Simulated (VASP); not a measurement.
# Vibrations of Te4Pt3 at several levels of theory, part 3 of 3

How much do the zone-centre frequencies of Te4Pt3 depend on the functional? The starting structure is a measured crystal structure from the Crystallography Open Database.

VASP 6.6.1.

Results so far: LDA Eg (3) 181.3 cm⁻¹; LDA at the measured cell Eg (3) 177.3 cm⁻¹.

## Step 4: Modes with PBEsol

Level of this step: PBEsol; plane waves and PAW (Pt, Te) (VASP).

PBEsol restores the gradient expansion of exchange and is tuned for the cells of solids. The cell comes from a relaxation at this level, not shown (161.89 Å³).

Contents of INCAR:

```
SYSTEM = Te4Pt3
PREC = Accurate
ENCUT = 450
EDIFF = 1E-08
NELM = 100
ISMEAR = 0
SIGMA = 0.05
LREAL = .FALSE.
ALGO = Normal
GGA = PS
NBANDS = 34
LASPH = .TRUE.
LORBIT = 11
LWAVE = .FALSE.
LCHARG = .FALSE.
KPAR = 8
IBRION = 6
NFREE = 2
POTIM = 0.015
NSW = 1
ISIF = 2
```

Contents of POSCAR:

```
Te4Pt3
1.0
    3.9942363288      0.0000000000      0.0000000000
   -1.9971181644     -3.4591101294      0.0000000000
    0.0000000000      2.3060734196    -11.7174012856
Pt Te
3 4
Direct
    0.1463207272      0.2926414544      0.4389621816
    0.8536792728      0.7073585456      0.5610378184
    0.0000000000      0.0000000000      0.0000000000
    0.2944321219      0.5888642437      0.8832963656
    0.7055678781      0.4111357563      0.1167036344
    0.4451075934      0.8902151868      0.3353227802
    0.5548924066      0.1097848132      0.6646772198
```

Contents of KPOINTS:

```
Automatic mesh
0
Gamma
8 8 8
0 0 0
```

PAW data sets: Pt and Te (PBE family, release 64).

Run with:

```console
> mpirun -np 8 vasp_std
```

What it wrote:

```text
[banner, memory and clock lines left out]
running    8 mpi-ranks, on    1 nodes
[...]
[... a notice as in an earlier step ...]

|                                                                             |
|               ----> ADVICE to this user running VASP <----                  |
|                                                                             |
|     You enforced a specific xc type in the INCAR file but a different       |
|     [... a line on the potential file left out ...]
|     I HOPE YOU KNOW WHAT YOU ARE DOING!                                     |
|                                                                             |

 LDA part: xc-table for (Slater+PW92), standard interpolation
 POSCAR, INCAR and KPOINTS ok, starting setup
[...]
entering main loop
       N       E                     dE             d eps       ncg     rms          rms(c)
DAV:   1     0.273424625691E+03    0.27342E+03   -0.21550E+04  4436   0.123E+03
DAV:   2    -0.224593018864E+02   -0.29588E+03   -0.28533E+03  5214   0.240E+02
[...]
DAV:  19    -0.377150927938E+02   -0.78535E-09   -0.98558E-10  2352   0.153E-04
   1 F= -.37715093E+02 E0= -.37713635E+02  d E =-.291520E-02
[... from here on, the cycles between the ionic steps are left out ...]
   2 F= -.37713767E+02 E0= -.37712321E+02  d E =-.289225E-02
   3 F= -.37713767E+02 E0= -.37712321E+02  d E =-.289222E-02
   4 F= -.37713913E+02 E0= -.37712429E+02  d E =-.296739E-02
   5 F= -.37713880E+02 E0= -.37712447E+02  d E =-.286752E-02
   6 F= -.37713673E+02 E0= -.37712214E+02  d E =-.291689E-02
   7 F= -.37713673E+02 E0= -.37712214E+02  d E =-.291687E-02
   8 F= -.37713753E+02 E0= -.37712295E+02  d E =-.291752E-02
   9 F= -.37713753E+02 E0= -.37712295E+02  d E =-.291752E-02
  10 F= -.37714342E+02 E0= -.37712880E+02  d E =-.292385E-02
  11 F= -.37714342E+02 E0= -.37712880E+02  d E =-.292387E-02
  12 F= -.37714124E+02 E0= -.37712672E+02  d E =-.290466E-02
  13 F= -.37714099E+02 E0= -.37712637E+02  d E =-.292457E-02
  14 F= -.37714283E+02 E0= -.37712826E+02  d E =-.291444E-02
  15 F= -.37714283E+02 E0= -.37712826E+02  d E =-.291446E-02
  16 F= -.37714184E+02 E0= -.37712745E+02  d E =-.287903E-02
  17 F= -.37714210E+02 E0= -.37712736E+02  d E =-.294691E-02
 Finite differences progress:
  Degree of freedom:   8/  8
  Displacement:        2/  2
  Total:              16/ 16
```

The job ended after 21 min (8 MPI ranks of AMD EPYC 7R43, shared host; peak memory 12 GiB; 2.8 h of CPU time).

From OUTCAR (step 4):

```text
  Total        0.1769800      0.1769800      0.1699017      0.0000000     -0.0000000      0.0000000
  in kB        1.7514804      1.7514804      1.6814306      0.0000000     -0.0000000      0.0000000
  external PRESSURE =       1.7281305 kB  Pullay stress =       0.0000000 kB

 POSITION                                       TOTAL-FORCE (eV/Angst)
 -----------------------------------------------------------------------------------
      0.00000      0.00000     -5.14350         0.000000      0.000000     -0.072890
      1.99712     -1.15304     -6.57391        -0.000000      0.000000     -0.013849
      0.00000      0.00000      0.00000        -0.000000      0.000000     -0.002608
      0.00000      0.00000    -10.34994        -0.000000      0.000000      0.000441
      1.99712     -1.15304     -1.36746        -0.000000      0.000000     -0.007612
      0.00000     -2.30607     -3.94411        -0.000000     -0.000000      0.118892
      1.99712      1.15304     -7.78829        -0.000000      0.000000     -0.022375
 -----------------------------------------------------------------------------------
    total drift:                               -0.000000      0.000001      0.000043

  FREE ENERGIE OF THE ION-ELECTRON SYSTEM (eV)
  ---------------------------------------------------
  free  energy   TOTEN  =       -37.7142097656 eV

  energy  without entropy=      -37.7112628512  energy(sigma->0) =      -37.71273631

[... 1 part as in an earlier step ...]

[... 2 further parts left out ...]
[key lines of the parts left out:]
E-fermi :   8.4921
```

With PBEsol the modes are at the top Eg (3) 177.9, Eu (3) 176.4 cm⁻¹, at the bottom A2u (1) 47.3, Eu (1) 33.9 cm⁻¹, with 8 more of the listed ones between; the largest shift is -3.6 cm⁻¹, in A2u (1), from LDA.

## Step 5: Modes with PBE

PBE, the usual starting point, adds the gradient of the density. The cell comes from a relaxation at this level, not shown (172.39 Å³).

INCAR, as its differences from that of step 4:

```diff
@@ -9,3 +9,3 @@
 ALGO = Normal
-GGA = PS
+GGA = PE
 NBANDS = 34
```

Contents of POSCAR:

```
Te4Pt3
1.0
    4.0395647364      0.0000000000      0.0000000000
   -2.0197823682     -3.4983656819      0.0000000000
    0.0000000000      2.3322437879    -12.1985878168
Pt Te
3 4
Direct
    0.1465802610      0.2931605220      0.4397407831
    0.8534197390      0.7068394780      0.5602592169
    0.0000000000      0.0000000000      0.0000000000
    0.2955789164      0.5911578329      0.8867367493
    0.7044210836      0.4088421671      0.1132632507
    0.4464684950      0.8929369899      0.3394054849
    0.5535315050      0.1070630101      0.6605945151
```

KPOINTS is that of step 4.

Run with:

```console
> mpirun -np 8 vasp_std
```

What it wrote:

```text
[banner, memory and clock lines left out]
running    8 mpi-ranks, on    1 nodes
[...]
[... a notice as in an earlier step ...]

 LDA part: xc-table for (Slater+PW92), standard interpolation
 POSCAR, INCAR and KPOINTS ok, starting setup
[...]
entering main loop
       N       E                     dE             d eps       ncg     rms          rms(c)
DAV:   1     0.275352473449E+03    0.27535E+03   -0.21314E+04  4428   0.122E+03
DAV:   2    -0.178396283330E+02   -0.29319E+03   -0.28317E+03  5302   0.236E+02
DAV:   3    -0.342229470423E+02   -0.16383E+02   -0.16028E+02  5384   0.537E+01
DAV:   4    -0.345542468263E+02   -0.33130E+00   -0.33002E+00  5380   0.841E+00
[...]
DAV:  17    -0.335119036131E+02   -0.30898E-07   -0.43612E-08  4476   0.102E-03    0.843E-04
DAV:  18    -0.335119035804E+02    0.32662E-07   -0.11064E-08  2744   0.629E-04    0.136E-04
DAV:  19    -0.335119035832E+02   -0.27953E-08   -0.17292E-09  2292   0.190E-04
   1 F= -.33511904E+02 E0= -.33510059E+02  d E =-.368898E-02
[... from here on, the cycles between the ionic steps are left out ...]
   2 F= -.33510751E+02 E0= -.33508904E+02  d E =-.369540E-02
   3 F= -.33510751E+02 E0= -.33508904E+02  d E =-.369539E-02
   4 F= -.33510840E+02 E0= -.33508977E+02  d E =-.372627E-02
   5 F= -.33510823E+02 E0= -.33509004E+02  d E =-.363963E-02
   6 F= -.33510602E+02 E0= -.33508757E+02  d E =-.368883E-02
   7 F= -.33510602E+02 E0= -.33508757E+02  d E =-.368883E-02
   8 F= -.33510654E+02 E0= -.33508810E+02  d E =-.368870E-02
   9 F= -.33510654E+02 E0= -.33508810E+02  d E =-.368870E-02
  10 F= -.33511226E+02 E0= -.33509385E+02  d E =-.368120E-02
  11 F= -.33511226E+02 E0= -.33509385E+02  d E =-.368124E-02
  12 F= -.33511010E+02 E0= -.33509167E+02  d E =-.368597E-02
  13 F= -.33511017E+02 E0= -.33509171E+02  d E =-.369095E-02
  14 F= -.33511188E+02 E0= -.33509346E+02  d E =-.368312E-02
  15 F= -.33511188E+02 E0= -.33509346E+02  d E =-.368314E-02
  16 F= -.33511079E+02 E0= -.33509255E+02  d E =-.364924E-02
  17 F= -.33511154E+02 E0= -.33509294E+02  d E =-.371978E-02
 Finite differences progress:
  Degree of freedom:   8/  8
  Displacement:        2/  2
  Total:              16/ 16
```

Run time: 20 min. Hardware: 8 MPI ranks; peak memory 13 GiB; 2.7 h of CPU time.

From OUTCAR (step 5):

```text
  Total        0.1465595      0.1465595      0.1681103      0.0000000      0.0000000      0.0000000
  in kB        1.3621191      1.3621191      1.5624120      0.0000000      0.0000000      0.0000000
  external PRESSURE =       1.4288834 kB  Pullay stress =       0.0000000 kB

 POSITION                                       TOTAL-FORCE (eV/Angst)
 -----------------------------------------------------------------------------------
     -0.00000      0.00000     -5.36422         0.000000     -0.000000     -0.070718
      2.01978     -1.16612     -6.83437         0.000000     -0.000000     -0.010747
      0.00000      0.00000      0.00000         0.000000     -0.000000     -0.000458
     -0.00000     -0.00000    -10.81694         0.000000      0.000000      0.000354
      2.01978     -1.16612     -1.38165         0.000000     -0.000000     -0.003726
      0.00000     -2.33224     -4.15527        -0.000000      0.000000      0.104536
      2.01978      1.16612     -8.05832        -0.000000     -0.000000     -0.019242
 -----------------------------------------------------------------------------------
    total drift:                               -0.000000      0.000000     -0.000004

  FREE ENERGIE OF THE ION-ELECTRON SYSTEM (eV)
  ---------------------------------------------------
  free  energy   TOTEN  =       -33.5111539578 eV

  energy  without entropy=      -33.5074341748  energy(sigma->0) =      -33.50929407

[... 1 part as in an earlier step ...]

[... 2 further parts left out ...]
[key lines of the parts left out:]
E-fermi :   7.8055
```

With PBE the modes are at the top Eu (3) 169.0, Eg (3) 166.8 cm⁻¹, at the bottom A2u (1) 33.9, Eu (1) 25.5 cm⁻¹, with 8 more of the listed ones between; the largest shift is -17.0 cm⁻¹, in A2u (1), from LDA.

## Step 6: All runs side by side

```tsv
run	Eg (3)	Eu (3)	A2u (3)	A1g (3)	A1g (1)	Eg (1)	A2u (1)	Eu (1)	core minutes
LDA	181.3	178.8	171.3	169.0	119.4	91.6	50.9	35.8	130.0
LDA at the measured cell	177.3	176.1	169.9	166.3	115.6	88.5	42.9	31.6	119.0
PBEsol	177.9	176.4	169.2	166.0	115.9	89.3	47.3	33.9	169.0
PBE	166.8	169.0	164.2	158.4	106.3	81.0	33.9	25.5	161.0
```

Modes are in cm⁻¹, degenerate ones as one, matched between runs by symmetry and order. A number in brackets counts the listed modes of one symmetry from the lowest. The symmetry labels come from an automatic analysis and can be wrong where levels nearly coincide. Between the highest four and the lowest four, 4 more are left out. Core minutes are wall time times ranks of the run shown, on a shared host.

## Step 7: Results

| Property | Result |
| --- | --- |
| Eg (3), LDA | 181.3 cm⁻¹ |
| Eu (1), LDA | 35.8 cm⁻¹ |
| Eg (3), LDA at the measured cell | 177.3 cm⁻¹ |
| Eu (1), LDA at the measured cell | 31.6 cm⁻¹ |
| Eg (3), PBEsol | 177.9 cm⁻¹ |
| Eu (1), PBEsol | 33.9 cm⁻¹ |
| Eg (3), PBE | 166.8 cm⁻¹ |
| Eu (1), PBE | 25.5 cm⁻¹ |

In words: Among the runs matched mode by mode, on the cells relaxed at each level, the Eg (3) mode of Te4Pt3, the highest of the listed ones in the run with LDA, lies between 167 cm⁻¹ (PBE) and 181 cm⁻¹ (LDA). Among the runs matched mode by mode, on the cells relaxed at each level, the Eu (1) mode of Te4Pt3, the lowest of the listed ones in the run with LDA, lies between 25.5 cm⁻¹ (PBE) and 35.8 cm⁻¹ (LDA). Taking the measured cell, +2.3 % in volume, instead of the one relaxed with LDA moves A2u (1) by -8.0 cm⁻¹. The mesh isn't converged: on a 10×10×10 mesh, in a run told elsewhere, A1g (3) with LDA is 166.2 cm⁻¹ in place of 169.0. These runs have no gap, or one under 0.08 eV; such runs hang more on mesh and smearing, and if the crystal is a semiconductor, they miss the splitting by its long-range field. Spin-orbit coupling is left out, which can matter with elements this heavy. The frequencies are harmonic. Further runs on this material are not shown.

[Lines on the potential files, build, host, timing and source positions are cut from VASP's logs without a mark.]

[Logs are printed without paths, hosts, clocks, repeated set-up lines and the standing remarks that a program may print on its own settings, such as how far it seeks lower states.]

[Hosts, paths, dates, database ids (printed as entryN), source tags and the programs' standing remarks are cut or masked in the printed files.]
